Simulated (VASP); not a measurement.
# MnCl2 (R-3m) in VASP: single point with PBEsol

Aim: the single point of MnCl2 with PBEsol.

All numbers are computed with VASP 6.6.1; they aren't measurements. Logs are shortened: lines on timing, memory, paths and dates and some standing lists are left out, and cuts for length are marked.

### Step 1. The cell of the first run

The structure is trigonal, space group R-3m (No. 166). The conventional cell has a = 3.686 Å, b = 3.686 Å, c = 17.470 Å, α = 90.00°, β = 90.00°, γ = 120.00°. Mn (site symmetry -3m) has 6 Cl at 2.58 Å within 3.4 Å. Within 3.4 Å of Cl (site symmetry 3m) lie 3 Mn at 2.58 Å.

### Step 2. Single point, PBEsol

The input, POSCAR:

```
MnCl2
1.0
    1.8430000000      1.0640565461      5.8233333333
   -1.8430000000      1.0640565461      5.8233333333
    0.0000000000     -2.1281130922      5.8233333333
Mn Cl
1 2
Direct
    0.0000000000      0.0000000000      0.0000000000
    0.2500000000      0.2500000000      0.2500000000
    0.7500000000      0.7500000000      0.7500000000
```

The input, INCAR.step1:

```
  PREC = Accurate
  ENCUT = 520
  EDIFF = 1E-7
  ISMEAR = -1
  SIGMA = 0.08
  LREAL = False
  LASPH = True
  NELM = 80
  ALGO = Normal
  ISIF = 2
  LWAVE = False
  LCHARG = True
  LMAXMIX = 4
  GGA = PS
  NBANDS = 20
```

The input, KPOINTS.step1:

```
Automatic mesh
0
Gamma
  9 9 9
```

The input, INCAR.step2:

```
  PREC = Accurate
  ENCUT = 520
  EDIFF = 1E-7
  ISMEAR = -5
  SIGMA = 0.08
  LREAL = False
  LASPH = True
  NELM = 80
  ALGO = Normal
  ISIF = 2
  LWAVE = False
  LCHARG = False
  LMAXMIX = 4
  GGA = PS
  LORBIT = 11
  NEDOS = 1001
  ICHARG = 11
```

The input, KPOINTS.step2:

```
Automatic mesh
0
Gamma
  14 14 14
```

Potentials or basis: VASP PAW PBE potentials, release 64 (Mn_pv, Cl).

Started as:

```sh
> cat potpaw_PBE.64/Mn_pv/POTCAR potpaw_PBE.64/Cl/POTCAR > POTCAR
> cp INCAR.step1 INCAR
> cp KPOINTS.step1 KPOINTS
> mpirun -np 1 vasp_std > vasp.out
> cp INCAR.step2 INCAR
> cp KPOINTS.step2 KPOINTS
> mpirun -np 1 vasp_std > vasp.out
```

OUTCAR:

```text
PREC = Accurate
   ENCUT = 520
   EDIFF = 1E-7
   ISMEAR = -5
   LREAL = False
   LASPH = True
   NELM = 80
   ISIF = 2
   GGA = PS
   LORBIT = 11
   ICHARG = 11

 ion  position               nearest neighbor table
   1  0.000  0.000  0.000-   3 2.58   2 2.58   3 2.58   3 2.58   2 2.58   2 2.58
   2  0.250  0.250  0.250-   1 2.58   1 2.58   1 2.58
   3  0.750  0.750  0.750-   1 2.58   1 2.58   1 2.58

  LATTYP: Found a trigonal (rhomboedric) cell.
 ALAT       =     6.2000061648
 COS(alpha) =     0.8232756376

  Lattice vectors:

 A1 = (   1.8430000000,   1.0640565461,   5.8233333333)
 A2 = (  -1.8430000000,   1.0640565461,   5.8233333333)
 A3 = (   0.0000000000,  -2.1281130922,   5.8233333333)

Analysis of symmetry for initial positions (statically):
=====================================================================
 Subroutine PRICEL returns:
 Original cell was already a primitive cell.

 Routine SETGRP: Setting up the symmetry group for a
 trigonal (rhombohedral) supercell.

 Subroutine GETGRP returns: Found 12 space group operations
 (whereof 12 operations were pure point group operations)
 out of a pool of 12 trial point group operations.

The static configuration has the point symmetry D_3d.

Analysis of symmetry for dynamics (positions and initial velocities):
=====================================================================
 Subroutine PRICEL returns:
 Original cell was already a primitive cell.

 Routine SETGRP: Setting up the symmetry group for a
 trigonal (rhombohedral) supercell.

 Subroutine GETGRP returns: Found 12 space group operations
 (whereof 12 operations were pure point group operations)
 out of a pool of 12 trial point group operations.

The dynamic configuration has the point symmetry D_3d.

 Subroutine INISYM returns: Found 12 space group operations
 (whereof 12 operations are pure point group operations),
 and found     1 'primitive' translations

----------------------------------------------------------------------------------------

                                     Primitive cell

  volume of cell :      68.5193

  direct lattice vectors                    reciprocal lattice vectors
     1.843000000  1.064056546  5.823333333     0.271296799  0.156633280  0.057240985
    -1.843000000  1.064056546  5.823333333    -0.271296799  0.156633280  0.057240985
     0.000000000 -2.128113092  5.823333333     0.000000000 -0.313266560  0.057240985

  length of vectors
     6.200006165  6.200006165  6.200006165     0.318453242  0.318453242  0.318453242

  position of ions in fractional coordinates (direct lattice)
     0.000000000  0.000000000  0.000000000
     0.250000000  0.250000000  0.250000000
     0.750000000  0.750000000  0.750000000

  ion indices of the primitive-cell ions
   primitive index   ion index
                 1           1
                 2           2
                 3           3

----------------------------------------------------------------------------------------

 KPOINTS: Automatic mesh

Automatic generation of k-mesh.
 Grid dimensions read from file:
 generate k-points for:   14   14   14

 Generating k-lattice:

  Cartesian coordinates                     Fractional coordinates (reciprocal lattice)
     0.019378343  0.011188091  0.004088642     0.071428571 -0.000000000  0.000000000
    -0.019378343  0.011188091  0.004088642    -0.000000000  0.071428571  0.000000000
     0.000000000 -0.022376183  0.004088642     0.000000000  0.000000000  0.071428571

  Length of vectors
     0.022746660  0.022746660  0.022746660

  Shift w.r.t. Gamma in fractional coordinates (k-lattice)
     0.000000000  0.000000000  0.000000000

 TETIRR: Found   1372 inequivalent tetrahedra from    16464

 Subroutine IBZKPT returns following result:
 ===========================================

 Found    288 irreducible k-points:

 Following reciprocal coordinates:
            Coordinates               Weight
  0.000000  0.000000  0.000000      1.000000
  0.071429  0.000000  0.000000      6.000000
  0.142857 -0.000000 -0.000000      6.000000
  0.214286  0.000000  0.000000      6.000000
  0.285714 -0.000000 -0.000000      6.000000
  0.357143  0.000000 -0.000000      6.000000
[... 16 lines left out ...]
  0.214286  0.142857 -0.000000     12.000000
  0.285714  0.142857 -0.000000     12.000000
 [... further k-points ...]
   k-points           NKPTS =    288   k-points in BZ     NKDIM =    288   number of bands    NBANDS=     17
   number of dos      NEDOS =   1001   number of ions     NIONS =      3
   total plane-waves  NPLWV = 110592
   dimension x,y,z NGX =    48 NGY =   48 NGZ =   48
   dimension x,y,z NGXF=    96 NGYF=   96 NGZF=   96
   ions per type =               1   2
   NGX,Y,Z   is equivalent  to a cutoff of  12.87, 12.87, 12.87 a.u.
   NGXF,Y,Z  is equivalent  to a cutoff of  25.74, 25.74, 25.74 a.u.
 SYSTEM =  unknown system
   PREC   = accura    normal or accurate (medium, high low for compatibility)
   ISTART =      0    job   : 0-new  1-cont  2-samecut
   ICHARG =     11    charge: 1-file 2-atom 10-const
   ISPIN  =      1    spin polarized calculation?
   LNONCOLLINEAR =      F non collinear calculations
   LSORBIT =      F    spin-orbit coupling
   LASPH  =      T    aspherical Exc in radial PAW
   ENCUT  =  520.0 eV  38.22 Ry    6.18 a.u.  11.53 11.53 11.53*2*pi/ulx,y,z
   NELM   =     80;   NELMIN=  2; NELMDL=  0     # of ELM steps
   EDIFF  = 0.1E-06   stopping-criterion for ELM
   LREAL  =      F    real-space projection
   EDIFFG = 0.1E-05   stopping-criterion for IOM
   NSW    =      0    number of steps for IOM
   IBRION =     -1    ionic relax: 0-MD 1-quasi-New 2-CG
   NFREE  =      0    steps in history (QN), initial steepest desc. (CG)
   ISIF   =      2    stress and relaxation
   ISYM   =      2    0-nonsym 1-usesym 2-fastsym
   POTIM  = 0.5000    time-step for ionic-motion
   TEBEG  =    0.0;   TEEND  =   0.0 temperature during run
   PSTRESS=    0.0 pullay stress
   NELECT =      27.0000    total number of electrons
   NUPDOWN=      -1.0000    fix difference up-down
   EMIN   =  10.00;   EMAX   =-10.00  energy-range for DOS
   EFERMI =   0.00;   METHOD = LEGACY
   ISMEAR =    -5;   SIGMA  =   0.08  broadening in eV -4-tet -1-fermi 0-gaus
   EFERMI_NEDOS =   21; number of points for ismear=-14 and -15
   IALGO  =     38    algorithm
   IMIX   =      4    mixing-type and parameters
     AMIX     =   0.40;   BMIX     =  1.00
     AMIX_MAG =   1.60;   BMIX_MAG =  1.00
  volume/ion in A,a.u.               =      22.84       154.13
  Fermi-wavevector in a.u.,A,eV,Ry     =   1.200213  2.268074 19.599355  1.440512
  Thomas-Fermi vector in A             =   2.336055
   LORBIT       =     11    0 simple, 1 ext, 2 COOP (PROOUT), +10 PAW based schemes
   GGA     = PS    functional components
   LHFCALC =     F    Hartree Fock is set to
   AEXX    =    0.0000 exact exchange contribution
   IVDW    =     0    specifies the selected vdW correction
   LEPSILON=     F    determine dielectric tensor
   LRPA    =     F    only Hartree local field effects (RPA)
 non-spin polarized calculation
 Fermi weights with tetrahedron method with Bloechl corrections
  energy-cutoff  :      520.00
  volume of cell :       68.52
 maximum number of plane-waves:      1864
 NGX is ok and might be reduce to    48

 number of electron      26.9999992 magnetization

 Free energy of the ion-electron system (eV)
  ---------------------------------------------------
  ext. energy  EPLUGINS =         0.00000000
  ---------------------------------------------------
  free energy    TOTEN  =       -13.74519757 eV

  energy without entropy =      -13.74519757  energy(sigma->0) =      -13.74519757

 E-fermi :   3.0729     XC(G=0):  -9.2435

 val. band max:        3.0744147661   @ k =  -0.4286   0.4286   0.2857
 cond. band min:       3.0722742480   @ k =   0.4286   0.3571   0.0714
 fundamental gap:     -0.0021405181
 Fermi energy:         3.0728609664

 k-point     1 :       0.0000    0.0000    0.0000
  band No.  band energies     occupation
      1     -44.6160      2.00000
      2     -44.5938      2.00000
      3     -44.5938      2.00000
      4     -13.2717      2.00000
      5     -12.5565      2.00000
      6      -2.8147      2.00000
[... 9 lines left out ...]
     16       3.6561      0.00000
     17       5.7641      0.00000

 k-point     2 :       0.0714    0.0000    0.0000
  band No.  band energies     occupation
      1     -44.6160      2.00000
      2     -44.5941      2.00000
      3     -44.5939      2.00000
      4     -13.2460      2.00000
      5     -12.5505      2.00000
      6      -2.7674      2.00000
[... 9 lines left out ...]
     16       3.6439      0.00000
     17       5.9646      0.00000

 k-point     3 :       0.1429   -0.0000   -0.0000
  band No.  band energies     occupation
      1     -44.6158      2.00000
      2     -44.5951      2.00000
      3     -44.5941      2.00000
      4     -13.1721      2.00000
      5     -12.5344      2.00000
      6      -2.6316      2.00000
[... 9 lines left out ...]
     16       3.6165      0.00000
     17       6.4903      0.00000

 k-point     4 :       0.2143    0.0000    0.0000
  band No.  band energies     occupation
      1     -44.6156      2.00000
      2     -44.5965      2.00000
      3     -44.5945      2.00000
      4     -13.0597      2.00000
      5     -12.5132      2.00000
      6      -2.4271      2.00000
[... 9 lines left out ...]
     16       3.5958      0.00000
     17       7.1523      0.00000
[... 343 lines left out ...]
      1     -44.6158      2.00000
      2     -44.5951      2.00000
      3     -44.5941      2.00000
      4     -13.1636      2.00000
      5     -12.5449      2.00000
      6      -2.6054      2.00000
[... 9 lines left out ...]
     16       3.6117      0.00000
     17       6.5183      0.00000

 k-point    23 :       0.2143    0.1429   -0.0000
  band No.  band energies     occupation
      1     -44.6157      2.00000
      2     -44.5960      2.00000
      3     -44.5944      2.00000
      4     -13.0913      2.00000
      5     -12.5348      2.00000
      6      -2.4792      2.00000
[... 9 lines left out ...]
     16       3.6213      0.00000
     17       6.9436      0.00000

 k-point    24 :       0.2857    0.1429   -0.0000
  band No.  band energies     occupation
      1     -44.6155      2.00000
      2     -44.5971      2.00000
      3     -44.5949      2.00000
      4     -12.9846      2.00000
      5     -12.5185      2.00000
      6      -2.3161      2.00000
[... 9 lines left out ...]
     16       3.6539      0.00000
     17       7.4857      0.00000

 [... further k-points ...]
[... 5 lines left out ...]
  --------------------------------------------------------------------------------------
  -------------------------------------------------------------------------------------
  Total       -7.5460669     -7.5460669     -5.0443455      0.0000000     -0.0000000      0.0000000
  in kB     -176.4486286   -176.4486286   -117.9512277      0.0000000     -0.0000000      0.0000000
  external PRESSURE =    -156.9494950 kB  Pullay stress =       0.0000000 kB

 VOLUME and BASIS-vectors are now :
 -----------------------------------------------------------------------------
  energy-cutoff  :      520.00
  volume of cell :       68.52
      direct lattice vectors                 reciprocal lattice vectors
     1.843000000  1.064056546  5.823333333     0.271296799  0.156633280  0.057240985
    -1.843000000  1.064056546  5.823333333    -0.271296799  0.156633280  0.057240985
     0.000000000 -2.128113092  5.823333333     0.000000000 -0.313266560  0.057240985

 POSITION                                       TOTAL-FORCE (eV/Angst)
 -----------------------------------------------------------------------------------
      0.00000      0.00000      0.00000         0.000000      0.000000     -0.000000
      0.00000      0.00000      4.36750         0.000000      0.000000      1.945772
      0.00000      0.00000     13.10250         0.000000     -0.000000     -1.945772
 -----------------------------------------------------------------------------------
    total drift:                               -0.000000      0.000000      0.000000

  FREE ENERGIE OF THE ION-ELECTRON SYSTEM (eV)
  ---------------------------------------------------
  free  energy   TOTEN  =       -13.7451975715 eV

  energy  without entropy=      -13.7451975715  energy(sigma->0) =      -13.74519757

 total charge

# of ion       s       p       d       tot
------------------------------------------
    1        0.172   6.122   5.044  11.339
    2        1.591   3.416   0.000   5.007
    3        1.591   3.416   0.000   5.007
--------------------------------------------------
tot          3.354  12.954   5.044  21.352
```

Wall time 5.2 min (1 thread of Intel Xeon 6975P-C (Granite Rapids), shared host); peak memory 0.54 GiB.

What came out:

| Item | Value |
| --- | --- |
| Valence electrons inside the program's atomic spheres | Mn 11.34; Cl 5.01 |

Levels at points of the mesh, in eV from the Fermi level:
```csv
k point,band 10,band 11,band 12,band 13,band 14,band 15,band 16,band 17
"(0.00, 0.00, 0.00)",-2.89,-2.69,-0.43,-0.43,-0.22,0.58,0.58,2.69
"(0.50, 0.00, 0.00)",-4.02,-3.65,-0.58,-0.04,0.04,0.60,0.67,4.93
"(0.50, 0.50, 0.00)",-3.66,-3.64,-0.70,-0.04,0.04,0.71,0.83,4.00
"(0.50, 0.50, 0.50)",-3.03,-3.03,-0.42,-0.42,-0.26,0.64,0.64,4.06
```

Caveat: the PAW data sets were made with another functional, which shifts forces and pressure a little; an odd number of electrons without spin polarisation forces a metal; a magnetic or distorted state may lie lower; the run has no spin polarisation; semilocal functionals often make such compounds metallic where correlation or magnetic order opens a gap, which also shifts bond lengths; tetrahedron occupations give inexact forces and stress in metals. Spin polarisation is off, so any magnetic state and its effect on volume and gap are missing.
